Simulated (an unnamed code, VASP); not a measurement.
# ZnGeP2 in two plane-wave programs, part 3 of 3

Wanted: the spread between two codes on one cell, functional and k mesh. The cell is taken from a series of runs on this material, whose earlier steps may have relaxed, scaled, displaced or heated it; both programs get it as it stands.

VASP 6.6.1 and the unnamed code.

So far: VASP: relaxation of cell and atoms, PBE, pair 1; the unnamed code: relaxation of cell and atoms, PBE, pair 1; Comparison; the unnamed code: relaxation of cell and atoms, PBE, pair 2; VASP: relaxation of cell and atoms, PBE, pair 2; Differences.

## (8) VASP: relaxation of cell and atoms, PBE, pair 3

Level of this step: PBE; plane waves and PAW (P, Zn, Ge_d) (VASP).

The relaxed volume is the usual yardstick between codes: in a stiff, nearly cubic crystal its relative difference is about their pressure difference at one cell divided by the bulk modulus.

File INCAR:

```
SYSTEM = ZnGeP2
PREC = Accurate
ENCUT = 500
EDIFF = 1E-07
NELM = 120
ISMEAR = 0
SIGMA = 0.01
LREAL = .FALSE.
ALGO = Normal
GGA = PE
NBANDS = 44
LORBIT = 11
LWAVE = .FALSE.
LCHARG = .FALSE.
ISIF = 3
IBRION = 2
NSW = 80
EDIFFG = -0.005
LASPH = .TRUE.
GGA_COMPAT = .FALSE.
NELMIN = 4
EFERMI = MIDGAP
KPAR = 2
```

File POSCAR:

```
ZnGeP2
1.0
   -2.7500230000      2.7500230000      5.4226740000
    2.7500230000     -2.7500230000      5.4226740000
    2.7500230000      2.7500230000     -5.4226740000
P Zn Ge
4 2 2
Direct
    0.3749999552      0.3783264728      0.5033263358
    0.6216733454      0.1249998630      0.9966733006
    0.8749999552      0.8716734376      0.4966733006
    0.1283266546      0.6249999552      0.0033265176
    0.0000000000      0.0000000000      0.0000000000
    0.7500000000      0.2500000000      0.5000000000
    0.5000000000      0.5000000000      0.0000000000
    0.2500000000      0.7500000000      0.5000000000
```

File KPOINTS:

```
Automatic mesh
0
Gamma
12 12 12
0 0 0
```

Potentials, in the order of the species: P, Zn and Ge_d (PBE family, release 64).

Command:

```bash
> mpirun -np 2 vasp_std
```

Numbers of over 12 decimals in the logs are rounded to 6 here.

Output:

```text
[... set-up lines as in an earlier step ...]
 entering main loop
       N       E                     dE             d eps       ncg     rms          rms(c)
DAV:   1     0.675833912158E+03    0.67583E+03   -0.32649E+04 17356   0.291E+03
DAV:   2     0.869274467202E+02   -0.58891E+03   -0.57062E+03 14360   0.803E+02
DAV:   3    -0.278914336168E+02   -0.11482E+03   -0.11263E+03 15792   0.202E+02
DAV:   4    -0.354998251580E+02   -0.76084E+01   -0.75714E+01 17584   0.582E+01
[...]
DAV:  14    -0.345612185741E+02   -0.13562E-05   -0.31261E-06 18136   0.959E-03    0.191E-03
DAV:  15    -0.345612187174E+02   -0.14327E-06   -0.68385E-07 14204   0.712E-03    0.104E-03
DAV:  16    -0.345612187446E+02   -0.27223E-07   -0.58051E-08  9332   0.254E-03
   1 F= -.34561219E+02 E0= -.34561219E+02  d E =-.345612E+02
[...]
2 F= -.34561357E+02 E0= -.34561357E+02  d E =-.138713E-03
[...]
3 F= -.34561379E+02 E0= -.34561379E+02  d E =-.160734E-03
[...]
4 F= -.34561395E+02 E0= -.34561395E+02  d E =-.155221E-04
 trial-energy change:   -0.000016  1 .order   -0.000023   -0.000064    0.000018
 step:   0.7383(harm=  0.8717)  dis= 0.00049  next Energy=   -34.561398 (dE=-0.190E-04)
 reached required accuracy - stopping structural energy minimisation
```

Hardware: 2 MPI ranks of AMD EPYC 9R45 (Zen 5), shared host.

Parts of OUTCAR (step 8):

```text
  Total       -0.0065105     -0.0065105     -0.0260014      0.0000000     -0.0000000      0.0000000
  in kB       -0.0635834     -0.0635834     -0.2539377      0.0000000     -0.0000000      0.0000000
  external PRESSURE =      -0.1270348 kB  Pullay stress =       0.0000000 kB

 POSITION                                       TOTAL-FORCE (eV/Angst)
 -----------------------------------------------------------------------------------
      1.39660      1.37513      1.35553        -0.002922     -0.000000     -0.000000
      1.37513      4.10394     -1.35553         0.000000      0.002922      0.000000
      1.35367      1.37513      6.77766         0.002922      0.000000     -0.000000
      1.37513     -1.35367      4.06659        -0.000000     -0.002922     -0.000000
     -0.00000      0.00000      0.00000        -0.000000      0.000000     -0.000000
      0.00000      2.75027      2.71106         0.000000     -0.000000     -0.000000
      0.00000      0.00000      5.42213         0.000000     -0.000000     -0.000000
      2.75027      0.00000      2.71106        -0.000000     -0.000000     -0.000000
 -----------------------------------------------------------------------------------
    total drift:                                0.000301      0.000156     -0.000177

  FREE ENERGIE OF THE ION-ELECTRON SYSTEM (eV)
  ---------------------------------------------------
  free  energy   TOTEN  =       -34.5613950003 eV

  energy  without entropy=      -34.5613950003  energy(sigma->0) =      -34.56139500

[... 1 part as in an earlier step ...]

[... 3 further parts left out ...]
[key lines of the parts left out:]
E-fermi :   4.6687
```

## (9) the unnamed code: relaxation of cell and atoms, PBE, pair 3

The same cell, functional and mesh now go to the unnamed code, which takes its cutoff from its data sets.

The cell is taken from a series of runs on this material, whose earlier steps may have relaxed, scaled, displaced or heated it; both programs get it as it stands.

File input.yaml:

```yaml
crystal:
  lattice:
    - [-2.7500228442, 2.7500228442, 5.4226741694]
    - [2.7500228442, -2.7500228442, 5.4226741694]
    - [2.7500228442, 2.7500228442, -5.4226741694]
  atoms:
    - { symbol: P, position: [0.375, 0.3783265311, 0.5033265311] }
    - { symbol: P, position: [0.6216734689, 0.125, 0.9966734689] }
    - { symbol: P, position: [0.875, 0.8716734689, 0.4966734689] }
    - { symbol: P, position: [0.1283265311, 0.625, 0.0033265311] }
    - { symbol: Zn, position: [0.0, 0.0, 0.0] }
    - { symbol: Zn, position: [0.75, 0.25, 0.5] }
    - { symbol: Ge, position: [0.5, 0.5, 0.0] }
    - { symbol: Ge, position: [0.25, 0.75, 0.5] }
kpoints:
  mp_grid: { grid: [12, 12, 12] }
hamiltonian:
  xc: pbe
  pseudopotentials: { kind: paw, paw: { folder: soft_1 } }
scf:
  occupations: { method: fixed }
output:
  forces: true
  stress: true
  eigenvalues: true
relax:
  adjacent_minimum: "off"
  f_tol: 0.001
  max_steps: 60
  cell: { stress_tol: 0.01 }
```

Command:

```bash
> dft run input.yaml --threads 4 --pin off --max-ram 16384MiB --backend cpu --events-out ev --progress --plain --runs-dir out
```

Output:

```text
[...]
Crystal: 8 atoms, lattice volume = 164.039 Å³
Basis set: ecut = 420 eV, 3219 PW (Γ), exchange–correlation on 90×90×90 points (8 copies of the dense FFT grid, shifted against one another)
Bands: 44, of which v1, the nominal top of the filled ones, is band 36 counted from 1 (35 counted from 0)
Symmetry: 8 space group operations
[...]
- [2.7500228442, 2.7500228442, -5.4226741694]
  atoms:
    - { symbol: P, position: [0.375, 0.3783265311, 0.503327] }
    - { symbol: P, position: [0.621673, 0.125000, 0.996673] }
    - { symbol: P, position: [0.875000, 0.871673, 0.496673] }
    - { symbol: P, position: [0.128327, 0.625, 0.00332653] }
    - { symbol: Zn, position: [0.0, 0.0, 0.0] }
    - { symbol: Zn, position: [0.75, 0.25, 0.5] }
    - { symbol: Ge, position: [0.5, 0.5, 0.0] }
    - { symbol: Ge, position: [0.25, 0.75, 0.5] }
[key lines of the parts left out:]
SCF converged after 7 iterations
Free energy (F): -18252.610118 eV
Fermi energy:    7.015530 eV
P = ⅓ Tr σ = 0.0011 GPa (0.011 kbar)
```

Run time: 73 s. Hardware: 4 threads of Arm Neoverse V2, shared host; peak memory 1.1 GiB.

## (10) Differences

The two programs side by side:

```
                                         quantity  unnamed   VASP  difference
                                      volume (Å³)  164.04  164.05     -0.01 %
edge a after relaxation, in the typed setting (Å)   6.673   6.673     +0.00 %
```

## (11) What came out

- difference in volume (relaxation of cell and atoms, PBE, pair 1): 0.032 %
- difference in volume (relaxation of cell and atoms, PBE, pair 2): -0.0061 %
- difference in volume (relaxation of cell and atoms, PBE, pair 3): -0.0076 %

What this shows: The difference in volume is 0.032 % (relaxation of cell and atoms, PBE, pair 1), within the 1.2 % picked in this series as the mark of a large difference, as far as the stopping tolerances let one tell. 1 further pair of this series is not shown here. How closely two codes agree says nothing of how well the functional describes the real material.

[Lines on the potential files, build, host, timing and source positions are cut from VASP's logs without a mark.]

[Logs are printed without paths, hosts, clocks, repeated set-up lines and the standing remarks that a program may print on its own settings, such as how far it seeks lower states.]

[Hosts, paths, dates, database ids (printed as entryN), source tags and the programs' standing remarks are cut or masked in the printed files.]

[VASP runs that did not converge can be left out without a line of their own.]
